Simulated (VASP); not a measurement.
# CaPd5 in VASP: single point with PBEsol

Aim: the single point of CaPd5 with PBEsol.

Everything below comes from runs of VASP 6.6.1. Logs are shortened: lines on timing, memory, paths and dates and some standing lists are left out, and cuts for length are marked.

## (1) The cell of the first run

The typed cell holds 6 atoms: a = 5.152 Å, b = 5.152 Å, c = 4.228 Å, α = 90.00°, β = 90.00°, γ = 60.00°.

## (2) Single point, PBEsol

POSCAR reads:

```
CaPd5
1.0
    2.5759210000      4.4616240000      0.0000000000
   -2.5759210000      4.4616240000      0.0000000000
    0.0000000000      0.0000000000      4.2279740000
Ca Pd
1 5
Direct
    0.0000000000      0.0000000000      0.0000000000
    0.5000000000      0.5000000000      0.5000000000
    0.5000000000      0.0000000000      0.5000000000
    0.0000000000      0.5000000000      0.5000000000
    0.3333000000      0.3334000000      0.0000000000
    0.6666000000      0.6667000000      0.0000000000
```

INCAR.step1 reads:

```
ALGO     = Normal         # electronic algorithm
EDIFF    = 1E-6           # SCF threshold, eV
ENCUT    = 520            # plane-wave cutoff, eV
GGA      = PS             # functional
ISIF     = 2              # what is computed and relaxed
ISMEAR   = 1              # smearing method
LASPH    = T              # aspherical terms in the spheres
LCHARG   = T              # write CHGCAR
LMAXMIX  = 4              # l up to which the mixer works
LREAL    = F              # projectors in reciprocal space
LWAVE    = F              # write WAVECAR
NBANDS   = 39             # bands
NELM     = 80             # most SCF steps
PREC     = Accurate       # precision mode
SIGMA    = 0.0443         # smearing width, eV
```

KPOINTS.step1 reads:

```
k-points
0
Gamma
  6 6 6
```

INCAR.step2 reads:

```
ALGO     = Normal         # electronic algorithm
EDIFF    = 1E-6           # SCF threshold, eV
ENCUT    = 520            # plane-wave cutoff, eV
GGA      = PS             # functional
ICHARG   = 11             # starting density
ISIF     = 2              # what is computed and relaxed
ISMEAR   = -5             # smearing method
LASPH    = T              # aspherical terms in the spheres
LCHARG   = F              # write CHGCAR
LMAXMIX  = 4              # l up to which the mixer works
LORBIT   = 11             # projections on sites
LREAL    = F              # projectors in reciprocal space
LWAVE    = F              # write WAVECAR
NEDOS    = 1001           # points of the DOS
NELM     = 80             # most SCF steps
PREC     = Accurate       # precision mode
SIGMA    = 0.0443         # smearing width, eV
```

KPOINTS.step2 reads:

```
k-points
0
Gamma
  9 9 9
```

Potentials or basis: VASP PAW PBE potentials, release 64 (Ca_sv, Pd).

Launch:

```bash
> cat potpaw_PBE.64/Ca_sv/POTCAR potpaw_PBE.64/Pd/POTCAR > POTCAR
> cp INCAR.step1 INCAR
> cp KPOINTS.step1 KPOINTS
> mpirun -np 1 vasp_std > vasp.out
> cp INCAR.step2 INCAR
> cp KPOINTS.step2 KPOINTS
> mpirun -np 1 vasp_std > vasp.out
```

OUTCAR:

```text
EDIFF = 1E-6
   ENCUT = 520
   GGA = PS
   ICHARG = 11
   ISIF = 2
   ISMEAR = -5
   LASPH = T
   LORBIT = 11
   LREAL = F
   NELM = 80
   PREC = Accurate

 ion  position               nearest neighbor table
   1  0.000  0.000  0.000-   6 2.97   5 2.97   6 2.97   5 2.97   6 2.97   5 2.97
   2  0.500  0.500  0.500-   3 2.58   4 2.58   3 2.58   4 2.58   5 2.58   6 2.58   5 2.58   6 2.58

   3  0.500  0.000  0.500-   2 2.58   2 2.58   4 2.58   4 2.58   6 2.58   6 2.58   5 2.58   5 2.58

   4  0.000  0.500  0.500-   2 2.58   2 2.58   3 2.58   3 2.58   5 2.58   5 2.58   6 2.58   6 2.58

   5  0.333  0.333  0.000-   2 2.58   2 2.58   4 2.58   4 2.58   3 2.58   3 2.58   6 2.97   1 2.97
                             1 2.97   6 2.97   6 2.97   1 2.97
   6  0.667  0.667  0.000-   2 2.58   2 2.58   3 2.58   3 2.58   4 2.58   4 2.58   5 2.97   1 2.97
                             1 2.97   5 2.97   5 2.97   1 2.97

  LATTYP: Found a hexagonal cell.
 ALAT       =     5.1518402261
 C/A-ratio  =     0.8206725780

  Lattice vectors:

 A1 = (   2.5759210000,  -4.4616240000,   0.0000000000)
 A2 = (   2.5759210000,   4.4616240000,   0.0000000000)
 A3 = (   0.0000000000,   0.0000000000,   4.2279740000)

Analysis of symmetry for initial positions (statically):
=====================================================================
 Subroutine PRICEL returns:
 Original cell was already a primitive cell.

 Routine SETGRP: Setting up the symmetry group for a
 hexagonal supercell.

 Subroutine GETGRP returns: Found  4 space group operations
 (whereof  4 operations were pure point group operations)
 out of a pool of 24 trial point group operations.

The static configuration has the point symmetry C_2v.

Analysis of symmetry for dynamics (positions and initial velocities):
=====================================================================
 Subroutine PRICEL returns:
 Original cell was already a primitive cell.

 Routine SETGRP: Setting up the symmetry group for a
 hexagonal supercell.

 Subroutine GETGRP returns: Found  4 space group operations
 (whereof  4 operations were pure point group operations)
 out of a pool of 24 trial point group operations.

The dynamic configuration has the point symmetry C_2v.

 Subroutine INISYM returns: Found  4 space group operations
 (whereof  4 operations are pure point group operations),
 and found     1 'primitive' translations

----------------------------------------------------------------------------------------

                                     Primitive cell

  volume of cell :      97.1824

  direct lattice vectors                    reciprocal lattice vectors
     2.575921000  4.461624000  0.000000000     0.194105332  0.112066817  0.000000000
    -2.575921000  4.461624000  0.000000000    -0.194105332  0.112066817  0.000000000
     0.000000000  0.000000000  4.227974000     0.000000000  0.000000000  0.236519903

  length of vectors
     5.151840226  5.151840226  4.227974000     0.224133557  0.224133557  0.236519903

  position of ions in fractional coordinates (direct lattice)
     0.000000000  0.000000000  0.000000000
     0.500000000  0.500000000  0.500000000
     0.500000000  0.000000000  0.500000000
     0.000000000  0.500000000  0.500000000
     0.333300000  0.333400000  0.000000000
     0.666600000  0.666700000  0.000000000

  ion indices of the primitive-cell ions
   primitive index   ion index
                 1           1
                 2           2
                 3           3
                 4           4
                 5           5
                 6           6

----------------------------------------------------------------------------------------

 KPOINTS: k-points

Automatic generation of k-mesh.
 Grid dimensions read from file:
 generate k-points for:    9    9    9

 Generating k-lattice:

  Cartesian coordinates                     Fractional coordinates (reciprocal lattice)
     0.021567259  0.012451869  0.000000000     0.111111111  0.000000000  0.000000000
    -0.021567259  0.012451869  0.000000000     0.000000000  0.111111111  0.000000000
     0.000000000  0.000000000  0.026279989     0.000000000  0.000000000  0.111111111

  Length of vectors
     0.024903729  0.024903729  0.026279989

  Shift w.r.t. Gamma in fractional coordinates (k-lattice)
     0.000000000  0.000000000  0.000000000

 TETIRR: Found   1097 inequivalent tetrahedra from     4374

 Subroutine IBZKPT returns following result:
 ===========================================

 Found    125 irreducible k-points:

 Following reciprocal coordinates:
            Coordinates               Weight
  0.000000  0.000000  0.000000      1.000000
  0.111111  0.000000  0.000000      4.000000
  0.111111  0.111111  0.000000      2.000000
  0.222222 -0.000000  0.000000      4.000000
  0.222222  0.222222  0.000000      2.000000
  0.333333  0.000000  0.000000      4.000000
[... 16 lines left out ...]
  0.333333 -0.444444  0.000000      4.000000
 -0.222222  0.333333  0.000000      4.000000
 [... further k-points ...]
   k-points           NKPTS =    125   k-points in BZ     NKDIM =    125   number of bands    NBANDS=     36
   number of dos      NEDOS =   1001   number of ions     NIONS =      6
   total plane-waves  NPLWV =  51200
   dimension x,y,z NGX =    40 NGY =   40 NGZ =   32
   dimension x,y,z NGXF=    80 NGYF=   80 NGZF=   64
   ions per type =               1   5
   NGX,Y,Z   is equivalent  to a cutoff of  12.91, 12.91, 12.58 a.u.
   NGXF,Y,Z  is equivalent  to a cutoff of  25.82, 25.82, 25.17 a.u.
 SYSTEM =  unknown system
   PREC   = accura    normal or accurate (medium, high low for compatibility)
   ISTART =      0    job   : 0-new  1-cont  2-samecut
   ICHARG =     11    charge: 1-file 2-atom 10-const
   ISPIN  =      1    spin polarized calculation?
   LNONCOLLINEAR =      F non collinear calculations
   LSORBIT =      F    spin-orbit coupling
   LASPH  =      T    aspherical Exc in radial PAW
   ENCUT  =  520.0 eV  38.22 Ry    6.18 a.u.   9.58  9.58  7.86*2*pi/ulx,y,z
   NELM   =     80;   NELMIN=  2; NELMDL=  0     # of ELM steps
   EDIFF  = 0.1E-05   stopping-criterion for ELM
   LREAL  =      F    real-space projection
   EDIFFG = 0.1E-04   stopping-criterion for IOM
   NSW    =      0    number of steps for IOM
   IBRION =     -1    ionic relax: 0-MD 1-quasi-New 2-CG
   NFREE  =      0    steps in history (QN), initial steepest desc. (CG)
   ISIF   =      2    stress and relaxation
   ISYM   =      2    0-nonsym 1-usesym 2-fastsym
   POTIM  = 0.5000    time-step for ionic-motion
   TEBEG  =    0.0;   TEEND  =   0.0 temperature during run
   PSTRESS=    0.0 pullay stress
   NELECT =      60.0000    total number of electrons
   NUPDOWN=      -1.0000    fix difference up-down
   EMIN   =  10.00;   EMAX   =-10.00  energy-range for DOS
   EFERMI =   0.00;   METHOD = LEGACY
   ISMEAR =    -5;   SIGMA  =   0.04  broadening in eV -4-tet -1-fermi 0-gaus
   EFERMI_NEDOS =   21; number of points for ismear=-14 and -15
   IALGO  =     38    algorithm
   IMIX   =      4    mixing-type and parameters
     AMIX     =   0.40;   BMIX     =  1.00
     AMIX_MAG =   1.60;   BMIX_MAG =  1.00
  volume/ion in A,a.u.               =      16.20       109.30
  Fermi-wavevector in a.u.,A,eV,Ry     =   1.394000  2.634277 26.439315  1.943235
  Thomas-Fermi vector in A             =   2.517591
   LORBIT       =     11    0 simple, 1 ext, 2 COOP (PROOUT), +10 PAW based schemes
   GGA     = PS    functional components
   LHFCALC =     F    Hartree Fock is set to
   AEXX    =    0.0000 exact exchange contribution
   IVDW    =     0    specifies the selected vdW correction
   LEPSILON=     F    determine dielectric tensor
   LRPA    =     F    only Hartree local field effects (RPA)
 non-spin polarized calculation
 Fermi weights with tetrahedron method with Bloechl corrections
  energy-cutoff  :      520.00
  volume of cell :       97.18
 maximum number of plane-waves:      2667

 number of electron      60.0000001 magnetization

 Free energy of the ion-electron system (eV)
  ---------------------------------------------------
  ext. energy  EPLUGINS =         0.00000000
  ---------------------------------------------------
  free energy    TOTEN  =       -33.68357427 eV

  energy without entropy =      -33.68357427  energy(sigma->0) =      -33.68357427

 E-fermi :   8.4579     XC(G=0): -12.4383

 val. band max:        8.5214319593   @ k =   0.0000   0.0000   0.1111
 cond. band min:       8.4503645698   @ k =   0.3333   0.1111   0.2222
 fundamental gap:     -0.0710673895
 Fermi energy:         8.4578855099

 k-point     1 :       0.0000    0.0000    0.0000
  band No.  band energies     occupation
      1     -31.4058      2.00000
      2     -12.5478      2.00000
      3     -12.5478      2.00000
      4     -12.5356      2.00000
      5       0.9335      2.00000
      6       2.4166      2.00000
[... 28 lines left out ...]
     35      11.8860      0.00000
     36      11.8865      0.00000

 k-point     2 :       0.1111    0.0000    0.0000
  band No.  band energies     occupation
      1     -31.4057      2.00000
      2     -12.5492      2.00000
      3     -12.5477      2.00000
      4     -12.5359      2.00000
      5       1.0339      2.00000
      6       2.5044      2.00000
[... 28 lines left out ...]
     35      12.2341      0.00000
     36      12.4430      0.00000
[... 817 lines left out ...]
     35      12.6231      0.00000
     36      12.7880      0.00000

 k-point    24 :      -0.2222    0.3333    0.0000
  band No.  band energies     occupation
      1     -31.4051      2.00000
      2     -12.5565      2.00000
      3     -12.5502      2.00000
      4     -12.5377      2.00000
      5       2.3935      2.00000
      6       3.2982      2.00000
[... 28 lines left out ...]
     35      12.6235      0.00000
     36      12.7883      0.00000

 [... further k-points ...]

------------------------ aborting loop because EDIFF is reached ----------------------------------------

  FORCE on cell =-STRESS in cart. coord.  units (eV):
  Direction    XX          YY          ZZ          XY          YZ          ZX
  --------------------------------------------------------------------------------------
  -------------------------------------------------------------------------------------
  Total        7.1133075      7.1291500     10.6383117      0.0000000      0.0000000      0.0000000
  in kB      117.2720064    117.5331904    175.3862252      0.0000000      0.0000000      0.0000000
  external PRESSURE =     136.7304740 kB  Pullay stress =       0.0000000 kB

 VOLUME and BASIS-vectors are now :
 -----------------------------------------------------------------------------
  energy-cutoff  :      520.00
  volume of cell :       97.18
      direct lattice vectors                 reciprocal lattice vectors
     2.575921000  4.461624000  0.000000000     0.194105332  0.112066817  0.000000000
    -2.575921000  4.461624000  0.000000000    -0.194105332  0.112066817  0.000000000
     0.000000000  0.000000000  4.227974000     0.000000000  0.000000000  0.236519903

 POSITION                                       TOTAL-FORCE (eV/Angst)
 -----------------------------------------------------------------------------------
      0.00000      0.00000      0.00000        -0.001045      0.000000      0.000000
      0.00000      4.46162      2.11399         0.000417      0.000000      0.000000
      1.28796      2.23081      2.11399        -0.001195      0.000936      0.000000
     -1.28796      2.23081      2.11399        -0.001195     -0.000936      0.000000
     -0.00026      2.97456      0.00000         0.001509     -0.000540      0.000000
     -0.00026      5.94868      0.00000         0.001509      0.000540      0.000000
 -----------------------------------------------------------------------------------
    total drift:                               -0.000000      0.000000     -0.000000

  FREE ENERGIE OF THE ION-ELECTRON SYSTEM (eV)
  ---------------------------------------------------
  free  energy   TOTEN  =       -33.6835742686 eV

  energy  without entropy=      -33.6835742686  energy(sigma->0) =      -33.68357427

 total charge

# of ion       s       p       d       tot
------------------------------------------
    1        2.048   5.853   0.256   8.157
    2        0.593   0.552   8.537   9.683
    3        0.593   0.552   8.538   9.683
    4        0.593   0.552   8.538   9.683
    5        0.560   0.511   8.591   9.662
    6        0.560   0.511   8.591   9.662
--------------------------------------------------
tot          4.949   8.530  43.050  56.529
```

Wall time 7.7 min (1 thread of AMD EPYC 7R13 (Zen 3), shared host); peak memory 0.45 GiB.

Results:

```
Valence electrons inside the program's atomic spheres : Ca 8.16; Pd 9.68, 9.66 (each value once)
```

Caveat: the PAW data sets were made with another functional, which shifts forces and pressure a little.
